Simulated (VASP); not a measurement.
# CsLiMoO4 (F-43m) in VASP: single point with HSE06

Aim: the single point of CsLiMoO4 with HSE06.

Everything below comes from runs of VASP 6.6.1. Logs are shortened: lines on timing, memory, paths and dates and some standing lists are left out, and cuts for length are marked.

## 1. The cell of the first run

Symmetry: F-43m, No. 216, cubic system. The conventional cell has a = 8.403 Å, b = 8.403 Å, c = 8.403 Å, α = 90.00°, β = 90.00°, γ = 90.00°. Cs (site symmetry -43m) has 12 O at 3.49 Å and 4 Li at 3.64 Å and 6 Mo at 4.20 Å within 4.6 Å. Within 2.5 Å of Li (site symmetry -43m) lie 4 O at 1.87 Å. Mo (site symmetry -43m) has 4 O at 1.76 Å within 2.3 Å. O (site symmetry 3m) has 1 Mo at 1.76 Å and 1 Li at 1.87 Å within 2.3 Å.

## 2. Single point, HSE06

POSCAR reads:

```
CsLiMoO4
1.0
    0.0000000000      4.2014579954      4.2014579954
    4.2014579954      0.0000000000      4.2014579954
    4.2014579954      4.2014579954      0.0000000000
Cs Li Mo O
1 1 1 4
Direct
    0.7500000000      0.7500000000      0.7500000000
    0.5000000000      0.5000000000      0.5000000000
    0.2500000000      0.2500000000      0.2500000000
    0.8863625504      0.3712124832      0.3712124832
    0.3712124832      0.3712124832      0.8863625504
    0.3712124832      0.8863625504      0.3712124832
    0.3712124832      0.3712124832      0.3712124832
```

INCAR.step1 reads:

```
PREC = Accurate ; ENCUT = 520
EDIFF = 1E-5 ; ISMEAR = 0
SIGMA = 0.01 ; LREAL = F
LASPH = T ; NELM = 60
ALGO = Normal ; ISIF = 2
LWAVE = T ; LCHARG = F
GGA = PE ; NBANDS = 34
LUSENCCL = F
```

INCAR.step2 reads:

```
PREC = Accurate ; ENCUT = 520
EDIFF = 1E-6 ; ISMEAR = 0
SIGMA = 0.01 ; LREAL = F
LASPH = T ; NELM = 60
ALGO = Normal ; ISIF = 2
LWAVE = F ; LCHARG = F
GGA = PE ; LHFCALC = T
HFSCREEN = 0.2079 ; PRECFOCK = Fast
ISTART = 1 ; NBANDS = 34
LUSENCCL = F
```

KPOINTS reads:

```
regular mesh
0
Gamma
  3 3 3
```

Potentials or basis: VASP PAW PBE potentials, release 64 (Cs_sv, Li_sv, Mo_sv, O).

Launch:

```console
$ cat potpaw_PBE.64/Cs_sv/POTCAR potpaw_PBE.64/Li_sv/POTCAR potpaw_PBE.64/Mo_sv/POTCAR potpaw_PBE.64/O/POTCAR > POTCAR
$ cp INCAR.step1 INCAR
$ mpirun -np 1 vasp_std > vasp.out
$ cp INCAR.step2 INCAR
$ mpirun -np 1 vasp_std > vasp.out
```

OUTCAR:

```text
PREC = Accurate
   ENCUT = 520
   EDIFF = 1E-6
   ISMEAR = 0
   LREAL = F
   LASPH = T
   NELM = 60
   ISIF = 2
   GGA = PE
   LHFCALC = T
   HFSCREEN = 0.2079
   PRECFOCK = Fast
   ISTART = 1

 ion  position               nearest neighbor table
   1  0.750  0.750  0.750-
   2  0.500  0.500  0.500-   4 1.87   5 1.87   6 1.87   7 1.87
   3  0.250  0.250  0.250-   7 1.76   5 1.76   6 1.76   4 1.76
   4  0.886  0.371  0.371-   3 1.76   2 1.87
   5  0.371  0.371  0.886-   3 1.76   2 1.87
   6  0.371  0.886  0.371-   3 1.76   2 1.87
   7  0.371  0.371  0.371-   3 1.76   2 1.87

  LATTYP: Found a face centered cubic cell.
 ALAT       =     8.4029159908

  Lattice vectors:

 A1 = (   0.0000000000,   4.2014579954,   4.2014579954)
 A2 = (   4.2014579954,   0.0000000000,   4.2014579954)
 A3 = (   4.2014579954,   4.2014579954,   0.0000000000)

Analysis of symmetry for initial positions (statically):
=====================================================================
 Subroutine PRICEL returns:
 Original cell was already a primitive cell.

 Routine SETGRP: Setting up the symmetry group for a
 face centered cubic supercell.

 Subroutine GETGRP returns: Found 24 space group operations
 (whereof 24 operations were pure point group operations)
 out of a pool of 48 trial point group operations.

The static configuration has the point symmetry T_d .

Analysis of symmetry for dynamics (positions and initial velocities):
=====================================================================
 Subroutine PRICEL returns:
 Original cell was already a primitive cell.

 Routine SETGRP: Setting up the symmetry group for a
 face centered cubic supercell.

 Subroutine GETGRP returns: Found 24 space group operations
 (whereof 24 operations were pure point group operations)
 out of a pool of 48 trial point group operations.

The dynamic configuration has the point symmetry T_d .

 Subroutine INISYM returns: Found 24 space group operations
 (whereof 24 operations are pure point group operations),
 and found     1 'primitive' translations

----------------------------------------------------------------------------------------

                                     Primitive cell

  volume of cell :     148.3304

  direct lattice vectors                    reciprocal lattice vectors
     0.000000000  4.201457995  4.201457995    -0.119006307  0.119006307  0.119006307
     4.201457995  0.000000000  4.201457995     0.119006307 -0.119006307  0.119006307
     4.201457995  4.201457995  0.000000000     0.119006307  0.119006307 -0.119006307

  length of vectors
     5.941758879  5.941758879  5.941758879     0.206124970  0.206124970  0.206124970

  position of ions in fractional coordinates (direct lattice)
     0.750000000  0.750000000  0.750000000
     0.500000000  0.500000000  0.500000000
     0.250000000  0.250000000  0.250000000
     0.886362550  0.371212483  0.371212483
     0.371212483  0.371212483  0.886362550
     0.371212483  0.886362550  0.371212483
     0.371212483  0.371212483  0.371212483

  ion indices of the primitive-cell ions
   primitive index   ion index
                 1           1
                 2           2
                 3           3
                 4           4
                 5           5
                 6           6
                 7           7

----------------------------------------------------------------------------------------

 KPOINTS: regular mesh

Automatic generation of k-mesh.
 Grid dimensions read from file:
 generate k-points for:    3    3    3

 Generating k-lattice:

  Cartesian coordinates                     Fractional coordinates (reciprocal lattice)
    -0.039668769  0.039668769  0.039668769     0.333333333  0.000000000  0.000000000
     0.039668769 -0.039668769  0.039668769     0.000000000  0.333333333  0.000000000
     0.039668769  0.039668769 -0.039668769     0.000000000  0.000000000  0.333333333

  Length of vectors
     0.068708323  0.068708323  0.068708323

  Shift w.r.t. Gamma in fractional coordinates (k-lattice)
     0.000000000  0.000000000  0.000000000

 Subroutine IBZKPT returns following result:
 ===========================================

 Found      4 irreducible k-points:

 Following reciprocal coordinates:
            Coordinates               Weight
  0.000000  0.000000  0.000000      1.000000
  0.333333  0.000000  0.000000      8.000000
  0.333333  0.333333  0.000000      6.000000
 -0.333333  0.333333  0.000000     12.000000
   k-points           NKPTS =      4   k-points in BZ     NKDIM =     27   number of bands    NBANDS=     34
   number of dos      NEDOS =    301   number of ions     NIONS =      7
   total plane-waves  NPLWV = 110592
   dimension x,y,z NGX =    48 NGY =   48 NGZ =   48
   dimension x,y,z NGXF=    96 NGYF=   96 NGZF=   96
   ions per type =               1   1   1   4
   NGX,Y,Z   is equivalent  to a cutoff of  13.43, 13.43, 13.43 a.u.
   NGXF,Y,Z  is equivalent  to a cutoff of  26.86, 26.86, 26.86 a.u.
 SYSTEM =  unknown system
   PREC   = accura    normal or accurate (medium, high low for compatibility)
   ISTART =      1    job   : 0-new  1-cont  2-samecut
   ICHARG =      0    charge: 1-file 2-atom 10-const
   ISPIN  =      1    spin polarized calculation?
   LNONCOLLINEAR =      F non collinear calculations
   LSORBIT =      F    spin-orbit coupling
   LASPH  =      T    aspherical Exc in radial PAW
   ENCUT  =  520.0 eV  38.22 Ry    6.18 a.u.  11.05 11.05 11.05*2*pi/ulx,y,z
   NELM   =     60;   NELMIN=  2; NELMDL=  0     # of ELM steps
   EDIFF  = 0.1E-05   stopping-criterion for ELM
   LREAL  =      F    real-space projection
   EDIFFG = 0.1E-04   stopping-criterion for IOM
   NSW    =      0    number of steps for IOM
   IBRION =     -1    ionic relax: 0-MD 1-quasi-New 2-CG
   NFREE  =      0    steps in history (QN), initial steepest desc. (CG)
   ISIF   =      2    stress and relaxation
   ISYM   =      3    0-nonsym 1-usesym 2-fastsym
   POTIM  = 0.5000    time-step for ionic-motion
   TEBEG  =    0.0;   TEEND  =   0.0 temperature during run
   PSTRESS=    0.0 pullay stress
   NELECT =      50.0000    total number of electrons
   NUPDOWN=      -1.0000    fix difference up-down
   EMIN   =  10.00;   EMAX   =-10.00  energy-range for DOS
   EFERMI =   0.00;   METHOD = LEGACY
   ISMEAR =     0;   SIGMA  =   0.01  broadening in eV -4-tet -1-fermi 0-gaus
   EFERMI_NEDOS =   21; number of points for ismear=-14 and -15
   IALGO  =     38    algorithm
   IMIX   =      1    mixing-type and parameters
     AMIX     =   0.40;   BMIX     =  1.00
     AMIX_MAG =   1.60;   BMIX_MAG =  1.00
  volume/ion in A,a.u.               =      21.19       143.00
  Fermi-wavevector in a.u.,A,eV,Ry     =   1.139344  2.153048 17.661782  1.298104
  Thomas-Fermi vector in A             =   2.276047
   LORBIT       =      0    0 simple, 1 ext, 2 COOP (PROOUT), +10 PAW based schemes
   GGA     = PE    functional components
   LHFCALC =     T    Hartree Fock is set to
   PRECFOCK=fast      Normal, Fast or Accurate (Low or Medium for compatibility)
   ENCUT4O =  -1.0   cutoff for four orbital integrals eV
   NKREDX  =     1    reduce k-point grid by
   NKREDY  =     1    reduce k-point grid by
   NKREDZ  =     1    reduce k-point grid by
   AEXX    =    0.2500 exact exchange contribution
   HFSCREEN=    0.2079 screening length (either q_TF or 0.3 A-1)
   HFSCREENC=   0.2079 screening length for correlation (either q_TF or 0.3 A-1)
   ENCUTFOCK=  -1.0 apply spherical cutoff to Coloumb kernel
   IVDW    =     0    specifies the selected vdW correction
   LEPSILON=     F    determine dielectric tensor
   LRPA    =     F    only Hartree local field effects (RPA)
 non-spin polarized calculation
 Gauss-broadening in eV      SIGMA  =   0.01
  energy-cutoff  :      520.00
  volume of cell :      148.33
 maximum number of plane-waves:      4017
 NGX is ok and might be reduce to    48
  NGX = 24; NGY = 24; NGZ = 24

 number of electron      49.9999998 magnetization

 Free energy of the ion-electron system (eV)
  ---------------------------------------------------
  ext. energy  EPLUGINS =         0.00000000
  ---------------------------------------------------
  free energy    TOTEN  =       -59.26444930 eV

  energy without entropy =      -59.26444930  energy(sigma->0) =      -59.26444930

 E-fermi :  -1.8627     XC(G=0):  -6.4974

 val. band max:       -2.0079360859   @ k =   0.3333   0.0000   0.0000
 cond. band min:       3.9958892325   @ k =   0.3333   0.3333   0.0000
 fundamental gap:      6.0038253184
 Fermi energy:        -1.8627081417

 k-point     1 :       0.0000    0.0000    0.0000
  band No.  band energies     occupation
      1     -65.8619      2.00000
      2     -45.9558      2.00000
      3     -38.8106      2.00000
      4     -38.8106      2.00000
      5     -38.8106      2.00000
      6     -22.1915      2.00000
[... 26 lines left out ...]
     33       7.4880      0.00000
     34       7.4880      0.00000

 k-point     2 :       0.3333    0.0000    0.0000
  band No.  band energies     occupation
      1     -65.8619      2.00000
      2     -45.9557      2.00000
      3     -38.8108      2.00000
      4     -38.8107      2.00000
      5     -38.8107      2.00000
      6     -22.1809      2.00000
[... 26 lines left out ...]
     33       7.7411      0.00000
     34       7.7411      0.00000

 k-point     3 :       0.3333    0.3333    0.0000
  band No.  band energies     occupation
      1     -65.8619      2.00000
      2     -45.9557      2.00000
      3     -38.8108      2.00000
      4     -38.8108      2.00000
      5     -38.8107      2.00000
      6     -22.1788      2.00000
[... 26 lines left out ...]
     33       7.7424      0.00000
     34       7.9804      0.00000

 k-point     4 :      -0.3333    0.3333    0.0000
  band No.  band energies     occupation
      1     -65.8619      2.00000
      2     -45.9558      2.00000
      3     -38.8108      2.00000
      4     -38.8108      2.00000
      5     -38.8108      2.00000
      6     -22.1752      2.00000
[... 26 lines left out ...]
     33       7.7756      0.00000
     34       8.2184      0.00000

------------------------ aborting loop because EDIFF is reached ----------------------------------------

  FORCE on cell =-STRESS in cart. coord.  units (eV):
  Direction    XX          YY          ZZ          XY          YZ          ZX
  --------------------------------------------------------------------------------------
  -------------------------------------------------------------------------------------
  Total       -0.7376567     -0.7376567     -0.7376567      0.0000000     -0.0000000      0.0000000
  in kB       -7.9677331     -7.9677331     -7.9677331      0.0000000     -0.0000000      0.0000000
  external PRESSURE =      -7.9677331 kB  Pullay stress =       0.0000000 kB

 VOLUME and BASIS-vectors are now :
 -----------------------------------------------------------------------------
  energy-cutoff  :      520.00
  volume of cell :      148.33
      direct lattice vectors                 reciprocal lattice vectors
     0.000000000  4.201457995  4.201457995    -0.119006307  0.119006307  0.119006307
     4.201457995  0.000000000  4.201457995     0.119006307 -0.119006307  0.119006307
     4.201457995  4.201457995  0.000000000     0.119006307  0.119006307 -0.119006307

 POSITION                                       TOTAL-FORCE (eV/Angst)
 -----------------------------------------------------------------------------------
      6.30219      6.30219      6.30219        -0.000000     -0.000000     -0.000000
      4.20146      4.20146      4.20146        -0.000000     -0.000000     -0.000000
      2.10073      2.10073      2.10073        -0.000000     -0.000000     -0.000000
      3.11927      5.28365      5.28365        -0.364162      0.364162      0.364162
      5.28365      5.28365      3.11927         0.364162      0.364162     -0.364162
      5.28365      3.11927      5.28365         0.364162     -0.364162      0.364162
      3.11927      3.11927      3.11927        -0.364162     -0.364162     -0.364162
 -----------------------------------------------------------------------------------
    total drift:                                0.000013     -0.000013      0.000023

  FREE ENERGIE OF THE ION-ELECTRON SYSTEM (eV)
  ---------------------------------------------------
  free  energy   TOTEN  =       -59.2644493038 eV

  energy  without entropy=      -59.2644493038  energy(sigma->0) =      -59.26444930
```

It took 2.1 min on 1 × NVIDIA H100 80GB with 1 thread of AMD EPYC 7R13 (Zen 3), shared host; peak memory 1.3 GiB.

Results:

```yaml
Free_energy: -59.2644 eV
Largest_force: 0.631 eV/Å
Band_gap_on_the_k_mesh: 6.00 eV (least direct gap 6.12 eV)
```

Forces on the atoms (eV/Å):
```
Cs   0.000  0.000  0.000
Li   0.000  0.000  0.000
Mo   0.000  0.000  0.000
O   -0.364  0.364  0.364
O    0.364  0.364 -0.364
O    0.364 -0.364  0.364
O   -0.364 -0.364 -0.364
```

Caveat: the k points lie up to 0.43 Å⁻¹ apart; the cutoff is under 1.25 times the usual one of these potentials, so pressure, stress and relaxed cells hold a basis-set (Pulay) error; the PAW data sets were made with another functional, which shifts forces and pressure a little; spin-orbit coupling is left out, which moves the levels of the heavy elements; an odd mesh through Γ misses points on the zone boundary, where band edges can lie.
